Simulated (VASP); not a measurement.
# LuCl3 (I4/mmm) in VASP: further runs, part 2 of 2

VASP 6.6.1. Earlier steps stand in the parts before.

### 4 Single point, PBE

The input, INCAR:

```
SYSTEM = LuCl3
  PREC = Accurate
  ENCUT = 520
  EDIFF = 1E-7
  ISMEAR = 0
  SIGMA = 0.02
  LREAL = .FALSE.
  LASPH = .TRUE.
  NELM = 100
  ALGO = Normal
  ISIF = 2
  LWAVE = .FALSE.
  LCHARG = .TRUE.
  GGA = PE
  LELF = .TRUE.
  LVHAR = .TRUE.
  NBANDS = 31
```

The input, KPOINTS:

```
Automatic mesh
0
G
  8 8 8
  0 0 0
```

The input, POSCAR:

```
LuCl3
1.0
   -2.2588651892      2.2588651892      3.9527464223
    2.2588651892     -2.2588651892      3.9527464223
    2.2588651892      2.2588651892     -3.9527464223
Lu Cl
1 3
Direct
    0.0000000000      0.0000000000      0.0000000000
    0.7500000000      0.2500000000      0.5000000000
    0.2500000000      0.7500000000      0.5000000000
    0.5000000000      0.5000000000      0.0000000000
```

Potentials or basis: VASP PAW PBE potentials, release 64 (Lu, Cl).

Command:

```sh
> cat potpaw_PBE.64/Lu/POTCAR potpaw_PBE.64/Cl/POTCAR > POTCAR
> mpirun -np 1 vasp_std > vasp.out
```

OUTCAR:

```text
SYSTEM = LuCl3
   PREC = Accurate
   ENCUT = 520
   EDIFF = 1E-7
   ISMEAR = 0
   LREAL = .FALSE.
   LASPH = .TRUE.
   NELM = 100
   ISIF = 2
   GGA = PE

 ion  position               nearest neighbor table
   1  0.000  0.000  0.000-   2 3.00   3 3.00   2 3.00   3 3.00   2 3.00   3 3.00   2 3.00   3 3.00
                             4 3.19   4 3.19   4 3.19   4 3.19
   2  0.750  0.250  0.500-   1 3.00   1 3.00   1 3.00   1 3.00
   3  0.250  0.750  0.500-   1 3.00   1 3.00   1 3.00   1 3.00
   4  0.500  0.500  0.000-   1 3.19   1 3.19   1 3.19   1 3.19

  LATTYP: Found a body centered tetragonal cell.
 ALAT       =     4.5177303784
 C/A-ratio  =     1.7498815074

  Lattice vectors:

 A1 = (  -2.2588651892,   2.2588651892,   3.9527464223)
 A2 = (   2.2588651892,  -2.2588651892,   3.9527464223)
 A3 = (   2.2588651892,   2.2588651892,  -3.9527464223)

Analysis of symmetry for initial positions (statically):
=====================================================================
 Subroutine PRICEL returns:
 Original cell was already a primitive cell.

 Routine SETGRP: Setting up the symmetry group for a
 body centered tetragonal supercell.

 Subroutine GETGRP returns: Found 16 space group operations
 (whereof 16 operations were pure point group operations)
 out of a pool of 16 trial point group operations.

The static configuration has the point symmetry D_4h.

Analysis of symmetry for dynamics (positions and initial velocities):
=====================================================================
 Subroutine PRICEL returns:
 Original cell was already a primitive cell.

 Routine SETGRP: Setting up the symmetry group for a
 body centered tetragonal supercell.

 Subroutine GETGRP returns: Found 16 space group operations
 (whereof 16 operations were pure point group operations)
 out of a pool of 16 trial point group operations.

The dynamic configuration has the point symmetry D_4h.

 Subroutine INISYM returns: Found 16 space group operations
 (whereof 16 operations are pure point group operations),
 and found     1 'primitive' translations

----------------------------------------------------------------------------------------

                                     Primitive cell

  volume of cell :      80.6751

  direct lattice vectors                    reciprocal lattice vectors
    -2.258865189  2.258865189  3.952746422     0.000000000  0.221350084  0.126494327
     2.258865189 -2.258865189  3.952746422     0.221350084  0.000000000  0.126494327
     2.258865189  2.258865189 -3.952746422     0.221350084  0.221350084  0.000000000

  length of vectors
     5.082238499  5.082238499  5.082238499     0.254944454  0.254944454  0.313036291

  position of ions in fractional coordinates (direct lattice)
     0.000000000  0.000000000  0.000000000
     0.750000000  0.250000000  0.500000000
     0.250000000  0.750000000  0.500000000
     0.500000000  0.500000000  0.000000000

  ion indices of the primitive-cell ions
   primitive index   ion index
                 1           1
                 2           2
                 3           3
                 4           4

[... 21 lines left out ...]
 Subroutine IBZKPT returns following result:
 ===========================================

 Found     59 irreducible k-points:

 Following reciprocal coordinates:
            Coordinates               Weight
  0.000000  0.000000  0.000000      1.000000
  0.125000 -0.000000  0.000000      8.000000
  0.250000 -0.000000  0.000000      8.000000
  0.375000 -0.000000  0.000000      8.000000
  0.500000 -0.000000  0.000000      4.000000
  0.125000  0.125000  0.000000      8.000000
[... 16 lines left out ...]
  0.250000  0.125000  0.125000     16.000000
  0.375000  0.125000  0.125000      8.000000
 [... further k-points ...]
   k-points           NKPTS =     59   k-points in BZ     NKDIM =     59   number of bands    NBANDS=     31
   number of dos      NEDOS =    301   number of ions     NIONS =      4
   total plane-waves  NPLWV =  64000
   dimension x,y,z NGX =    40 NGY =   40 NGZ =   40
   dimension x,y,z NGXF=    80 NGYF=   80 NGZF=   80
   ions per type =               1   3
   NGX,Y,Z   is equivalent  to a cutoff of  13.08, 13.08, 13.08 a.u.
   NGXF,Y,Z  is equivalent  to a cutoff of  26.17, 26.17, 26.17 a.u.
 SYSTEM =  LuCl3
   PREC   = accura    normal or accurate (medium, high low for compatibility)
   ISTART =      0    job   : 0-new  1-cont  2-samecut
   ICHARG =      2    charge: 1-file 2-atom 10-const
   ISPIN  =      1    spin polarized calculation?
   LNONCOLLINEAR =      F non collinear calculations
   LSORBIT =      F    spin-orbit coupling
   LASPH  =      T    aspherical Exc in radial PAW
   ENCUT  =  520.0 eV  38.22 Ry    6.18 a.u.   9.45  9.45  9.45*2*pi/ulx,y,z
   NELM   =    100;   NELMIN=  2; NELMDL= -5     # of ELM steps
   EDIFF  = 0.1E-06   stopping-criterion for ELM
   LREAL  =      F    real-space projection
   EDIFFG = 0.1E-05   stopping-criterion for IOM
   NSW    =      0    number of steps for IOM
   IBRION =     -1    ionic relax: 0-MD 1-quasi-New 2-CG
   NFREE  =      0    steps in history (QN), initial steepest desc. (CG)
   ISIF   =      2    stress and relaxation
   ISYM   =      2    0-nonsym 1-usesym 2-fastsym
   POTIM  = 0.5000    time-step for ionic-motion
   TEBEG  =    0.0;   TEEND  =   0.0 temperature during run
   PSTRESS=    0.0 pullay stress
   NELECT =      46.0000    total number of electrons
   NUPDOWN=      -1.0000    fix difference up-down
   EMIN   =  10.00;   EMAX   =-10.00  energy-range for DOS
   EFERMI =   0.00;   METHOD = LEGACY
   ISMEAR =     0;   SIGMA  =   0.02  broadening in eV -4-tet -1-fermi 0-gaus
   EFERMI_NEDOS =   21; number of points for ismear=-14 and -15
   IALGO  =     38    algorithm
   IMIX   =      4    mixing-type and parameters
     AMIX     =   0.40;   BMIX     =  1.00
     AMIX_MAG =   1.60;   BMIX_MAG =  1.00
  volume/ion in A,a.u.               =      20.17       136.11
  Fermi-wavevector in a.u.,A,eV,Ry     =   1.357524  2.565349 25.073796  1.842872
  Thomas-Fermi vector in A             =   2.484435
   LORBIT       =      0    0 simple, 1 ext, 2 COOP (PROOUT), +10 PAW based schemes
   GGA     = PE    functional components
   LHFCALC =     F    Hartree Fock is set to
   AEXX    =    0.0000 exact exchange contribution
   IVDW    =     0    specifies the selected vdW correction
   LEPSILON=     F    determine dielectric tensor
   LRPA    =     F    only Hartree local field effects (RPA)
 non-spin polarized calculation
 Gauss-broadening in eV      SIGMA  =   0.02
  energy-cutoff  :      520.00
  volume of cell :       80.68
 maximum number of plane-waves:      2203
 NGX is ok and might be reduce to    40
   NGX = 19   NGY = 19   NGZ = 19

 number of electron      45.9999991 magnetization

 Free energy of the ion-electron system (eV)
  ---------------------------------------------------
  ext. energy  EPLUGINS =         0.00000000
  ---------------------------------------------------
  free energy    TOTEN  =       -16.07591906 eV

  energy without entropy =      -16.07591906  energy(sigma->0) =      -16.07591906

 E-fermi :   3.7987     XC(G=0): -10.4582

 val. band max:        3.5466555066   @ k =   0.5000   0.5000   0.0000
 cond. band min:       5.6083708657   @ k =   0.0000   0.0000   0.0000
 fundamental gap:      2.0617153590
 Fermi energy:         3.7986836352

 k-point     1 :       0.0000    0.0000    0.0000
  band No.  band energies     occupation
      1     -53.2756      2.00000
      2     -23.8335      2.00000
      3     -23.8335      2.00000
      4     -23.8095      2.00000
      5     -12.0839      2.00000
      6     -10.2337      2.00000
[... 805 lines left out ...]
     30      11.9296      0.00000
     31      12.8318      0.00000

 [... further k-points ...]

------------------------ aborting loop because EDIFF is reached ----------------------------------------

  FORCE on cell =-STRESS in cart. coord.  units (eV):
  Direction    XX          YY          ZZ          XY          YZ          ZX
  --------------------------------------------------------------------------------------
  -------------------------------------------------------------------------------------
  Total        0.0060673      0.0060673      0.0231034      0.0000000     -0.0000000      0.0000000
  in kB        0.1204939      0.1204939      0.4588258      0.0000000     -0.0000000      0.0000000
  external PRESSURE =       0.2332712 kB  Pullay stress =       0.0000000 kB

 VOLUME and BASIS-vectors are now :
 -----------------------------------------------------------------------------
  energy-cutoff  :      520.00
  volume of cell :       80.68
      direct lattice vectors                 reciprocal lattice vectors
    -2.258865189  2.258865189  3.952746422     0.000000000  0.221350084  0.126494327
     2.258865189 -2.258865189  3.952746422     0.221350084  0.000000000  0.126494327
     2.258865189  2.258865189 -3.952746422     0.221350084  0.221350084  0.000000000

 POSITION                                       TOTAL-FORCE (eV/Angst)
 -----------------------------------------------------------------------------------
      0.00000      0.00000      0.00000        -0.000000     -0.000000      0.000000
      0.00000      2.25887      1.97637         0.000000      0.000000      0.000000
      2.25887      0.00000      1.97637        -0.000000      0.000000     -0.000000
      0.00000      0.00000      3.95275        -0.000000     -0.000000      0.000000
 -----------------------------------------------------------------------------------
    total drift:                               -0.000000     -0.000000      0.000000

  FREE ENERGIE OF THE ION-ELECTRON SYSTEM (eV)
  ---------------------------------------------------
  free  energy   TOTEN  =       -16.0759190636 eV

  energy  without entropy=      -16.0759190636  energy(sigma->0) =      -16.07591906
```

OSZICAR:

```text
N       E                     dE             d eps       ncg     rms          rms(c)
DAV:   1     0.355412022993E+03    0.35541E+03   -0.19367E+04  5320   0.430E+03
DAV:   2     0.306480112648E+02   -0.32476E+03   -0.30224E+03  4612   0.669E+02
DAV:   3    -0.147446521480E+02   -0.45393E+02   -0.44088E+02  4340   0.132E+02
DAV:   4    -0.172998790950E+02   -0.25552E+01   -0.25416E+01  4859   0.333E+01
DAV:   5    -0.173903834320E+02   -0.90504E-01   -0.90469E-01  5486   0.538E+00    0.990E+00
DAV:   6    -0.162173221857E+02    0.11731E+01   -0.13067E+00  5666   0.482E+01    0.596E+00
DAV:   7    -0.160925693714E+02    0.12475E+00   -0.88666E-01  5758   0.147E+01    0.257E+00
DAV:   8    -0.160909795352E+02    0.15898E-02   -0.33467E-01  5400   0.734E+00    0.698E-01
DAV:   9    -0.160740651317E+02    0.16914E-01   -0.45909E-02  6030   0.574E+00    0.239E-01
DAV:  10    -0.160759620764E+02   -0.18969E-02   -0.11122E-02  5413   0.840E-01    0.122E-01
DAV:  11    -0.160759352252E+02    0.26851E-04   -0.73589E-04  5518   0.376E-01    0.349E-02
DAV:  12    -0.160759168491E+02    0.18376E-04   -0.22261E-04  5833   0.224E-01    0.188E-02
DAV:  13    -0.160759188870E+02   -0.20379E-05   -0.52681E-05  5460   0.644E-02    0.642E-03
DAV:  14    -0.160759192310E+02   -0.34407E-06   -0.24740E-06  4758   0.822E-03    0.238E-03
DAV:  15    -0.160759190349E+02    0.19608E-06   -0.21704E-07  4425   0.584E-03    0.842E-04
DAV:  16    -0.160759190636E+02   -0.28678E-07   -0.61138E-08  3035   0.369E-03
   1 F= -.16075919E+02 E0= -.16075919E+02  d E =-.478884E-73
```

Wall time 2.3 min (1 thread of Intel Xeon 6975P-C (Granite Rapids), shared host); peak memory 0.33 GiB.

Results:

- Free energy: -16.0759 eV
- Pressure: 0.0 GPa
- Band gap on the k mesh: 2.06 eV (least direct gap 2.53 eV)

Levels at points of the mesh, in eV from the valence-band top:
| k point | band 21 | band 22 | band 23 | band 24 | band 25 | band 26 |
| --- | --- | --- | --- | --- | --- | --- |
| (0.00, 0.00, 0.00) | -0.77 | -0.77 | -0.47 | 2.06 | 2.80 | 3.47 |
| (0.50, 0.00, 0.00) | -1.41 | -0.95 | -0.28 | 3.87 | 4.28 | 4.64 |
| (0.50, 0.50, 0.00) | -0.77 | -0.33 | 0.00 | 2.85 | 3.57 | 3.88 |
| (0.50, 0.50, 0.50) | -1.30 | -0.78 | -0.78 | 2.59 | 2.81 | 3.27 |

Caveat: spin-orbit coupling is left out, which moves the levels of the heavy elements.

### 5 Single point, PBE

The input, INCAR:

```
  PREC = Accurate
  ENCUT = 520
  EDIFF = 1E-6
  ISMEAR = 0
  SIGMA = 0.1
  LREAL = F
  LASPH = T
  NELM = 100
  ALGO = Normal
  ISIF = 2
  LWAVE = F
  LCHARG = T
  GGA = PE
  LELF = T
  LVHAR = T
  NBANDS = 31
```

The input, KPOINTS:

```
Automatic mesh
0
Gamma
  6 6 6
```

The input, POSCAR:

```
LuCl3
1.0
   -2.2633536554      2.2633536554      3.9374721651
    2.2633536554     -2.2633536554      3.9374721651
    2.2633536554      2.2633536554     -3.9374721651
Lu Cl
1 3
Direct
    0.0000000000      0.0000000000      0.0000000000
    0.7500000000      0.2500000000      0.5000000000
    0.2500000000      0.7500000000      0.5000000000
    0.5000000000      0.5000000000      0.0000000000
```

Potentials or basis: VASP PAW PBE potentials, release 64 (Lu, Cl).

Command:

```sh
> cat potpaw_PBE.64/Lu/POTCAR potpaw_PBE.64/Cl/POTCAR > POTCAR
> mpirun -np 1 vasp_std > vasp.out
```

OUTCAR:

```text
PREC = Accurate
   ENCUT = 520
   EDIFF = 1E-6
   ISMEAR = 0
   LREAL = F
   LASPH = T
   NELM = 100
   ISIF = 2
   GGA = PE

 ion  position               nearest neighbor table
   1  0.000  0.000  0.000-   2 3.00   3 3.00   2 3.00   3 3.00   2 3.00   3 3.00   2 3.00   3 3.00
                             4 3.20   4 3.20   4 3.20   4 3.20
   2  0.750  0.250  0.500-   1 3.00   1 3.00   1 3.00   1 3.00
   3  0.250  0.750  0.500-   1 3.00   1 3.00   1 3.00   1 3.00
   4  0.500  0.500  0.000-   1 3.20   1 3.20   1 3.20   1 3.20

  LATTYP: Found a body centered tetragonal cell.
 ALAT       =     4.5267073108
 C/A-ratio  =     1.7396628033

  Lattice vectors:

 A1 = (  -2.2633536554,   2.2633536554,   3.9374721651)
 A2 = (   2.2633536554,  -2.2633536554,   3.9374721651)
 A3 = (   2.2633536554,   2.2633536554,  -3.9374721651)

Analysis of symmetry for initial positions (statically):
=====================================================================
 Subroutine PRICEL returns:
 Original cell was already a primitive cell.

 Routine SETGRP: Setting up the symmetry group for a
 body centered tetragonal supercell.

 Subroutine GETGRP returns: Found 16 space group operations
 (whereof 16 operations were pure point group operations)
 out of a pool of 16 trial point group operations.

The static configuration has the point symmetry D_4h.

Analysis of symmetry for dynamics (positions and initial velocities):
=====================================================================
 Subroutine PRICEL returns:
 Original cell was already a primitive cell.

 Routine SETGRP: Setting up the symmetry group for a
 body centered tetragonal supercell.

 Subroutine GETGRP returns: Found 16 space group operations
 (whereof 16 operations were pure point group operations)
 out of a pool of 16 trial point group operations.

The dynamic configuration has the point symmetry D_4h.

[... 120 lines left out ...]
   IMIX   =      4    mixing-type and parameters
     AMIX     =   0.40;   BMIX     =  1.00
     AMIX_MAG =   1.60;   BMIX_MAG =  1.00
  volume/ion in A,a.u.               =      20.17       136.12
  Fermi-wavevector in a.u.,A,eV,Ry     =   1.357480  2.565265 25.072150  1.842751
  Thomas-Fermi vector in A             =   2.484395
   LORBIT       =      0    0 simple, 1 ext, 2 COOP (PROOUT), +10 PAW based schemes
   GGA     = PE    functional components
   LHFCALC =     F    Hartree Fock is set to
   AEXX    =    0.0000 exact exchange contribution
   IVDW    =     0    specifies the selected vdW correction
   LEPSILON=     F    determine dielectric tensor
   LRPA    =     F    only Hartree local field effects (RPA)
 non-spin polarized calculation
 Gauss-broadening in eV      SIGMA  =   0.10
  energy-cutoff  :      520.00
  volume of cell :       80.68
 maximum number of plane-waves:      2209
 NGX is ok and might be reduce to    40
   NGX = 19   NGY = 19   NGZ = 19

 number of electron      45.9999990 magnetization

 Free energy of the ion-electron system (eV)
  ---------------------------------------------------
  ext. energy  EPLUGINS =         0.00000000
  ---------------------------------------------------
  free energy    TOTEN  =       -16.07567246 eV

  energy without entropy =      -16.07567246  energy(sigma->0) =      -16.07567246

 E-fermi :   4.1297     XC(G=0): -10.4579

 val. band max:        3.5570204641   @ k =   0.5000   0.5000  -0.0000
 cond. band min:       5.6173972821   @ k =   0.0000   0.0000   0.0000
 fundamental gap:      2.0603768180
 Fermi energy:         4.1297331447

 k-point     1 :       0.0000    0.0000    0.0000
  band No.  band energies     occupation
      1     -53.2760      2.00000
      2     -23.8333      2.00000
      3     -23.8333      2.00000
      4     -23.8114      2.00000
      5     -12.0868      2.00000
      6     -10.2511      2.00000
[... 805 lines left out ...]
     30      10.8448      0.00000
     31      12.9206      0.00000

 [... further k-points ...]

------------------------ aborting loop because EDIFF is reached ----------------------------------------

  FORCE on cell =-STRESS in cart. coord.  units (eV):
  Direction    XX          YY          ZZ          XY          YZ          ZX
  --------------------------------------------------------------------------------------
  -------------------------------------------------------------------------------------
  Total       -0.0243425     -0.0243425      0.0767056      0.0000000      0.0000000      0.0000000
  in kB       -0.4833846     -0.4833846      1.5231952      0.0000000      0.0000000      0.0000000
  external PRESSURE =       0.1854753 kB  Pullay stress =       0.0000000 kB

 VOLUME and BASIS-vectors are now :
 -----------------------------------------------------------------------------
  energy-cutoff  :      520.00
  volume of cell :       80.68
      direct lattice vectors                 reciprocal lattice vectors
    -2.263353655  2.263353655  3.937472165     0.000000000  0.220911124  0.126985025
     2.263353655 -2.263353655  3.937472165     0.220911124  0.000000000  0.126985025
     2.263353655  2.263353655 -3.937472165     0.220911124  0.220911124  0.000000000

 POSITION                                       TOTAL-FORCE (eV/Angst)
 -----------------------------------------------------------------------------------
      0.00000      0.00000      0.00000        -0.000000     -0.000000      0.000000
     -0.00000      2.26335      1.96874         0.000000      0.000000      0.000000
      2.26335     -0.00000      1.96874        -0.000000     -0.000000     -0.000000
      0.00000      0.00000      3.93747        -0.000000     -0.000000      0.000000
 -----------------------------------------------------------------------------------
    total drift:                               -0.000000     -0.000000      0.000000

  FREE ENERGIE OF THE ION-ELECTRON SYSTEM (eV)
  ---------------------------------------------------
  free  energy   TOTEN  =       -16.0756724581 eV

  energy  without entropy=      -16.0756724581  energy(sigma->0) =      -16.07567246
```

Run time: 59 s. Hardware: 1 thread of Intel Xeon 6975P-C (Granite Rapids), shared host; peak memory 0.28 GiB.

What came out:

```
Free energy            : -16.0757 eV
Pressure               : 0.0 GPa
Band gap on the k mesh : 2.06 eV (least direct gap 2.54 eV)
```

Stress tensor (GPa, compression positive):
```
-0.05  0.00  0.00
 0.00 -0.05  0.00
 0.00  0.00  0.15
```

Caveat: spin-orbit coupling is left out, which moves the levels of the heavy elements. A k mesh can miss the band edges.

### 6 The runs side by side

```csv
task,cell,k mesh,cutoff (eV),smearing,gap on the mesh (eV),pressure (GPa)
single point,"a = 5.082 Å, angles 127.2, 127.2, 77.9°, 4 atoms",8 × 8 × 8,520,gaussian 0.02 eV,2.06,0.0
relaxation of cell and atoms,"relaxed from a = 5.074 Å, angles 127.0, 127.0, 78.2°, 4 atoms",8 × 8 × 8,600,gaussian 0.02 eV,2.06,0.0
single point,"a = 5.074 Å, angles 127.0, 127.0, 78.2°, 4 atoms",6 × 6 × 6,520,gaussian 0.1 eV,2.06,0.0
```

Alike in all rows: level PBE; potentials or basis VASP PAW PBE potentials, release 64 (Lu, Cl); no spin polarisation.

Caveats: spin-orbit coupling is left out, which moves the levels of the heavy elements.

Absolute energies hang on the potentials; compare differences alone.
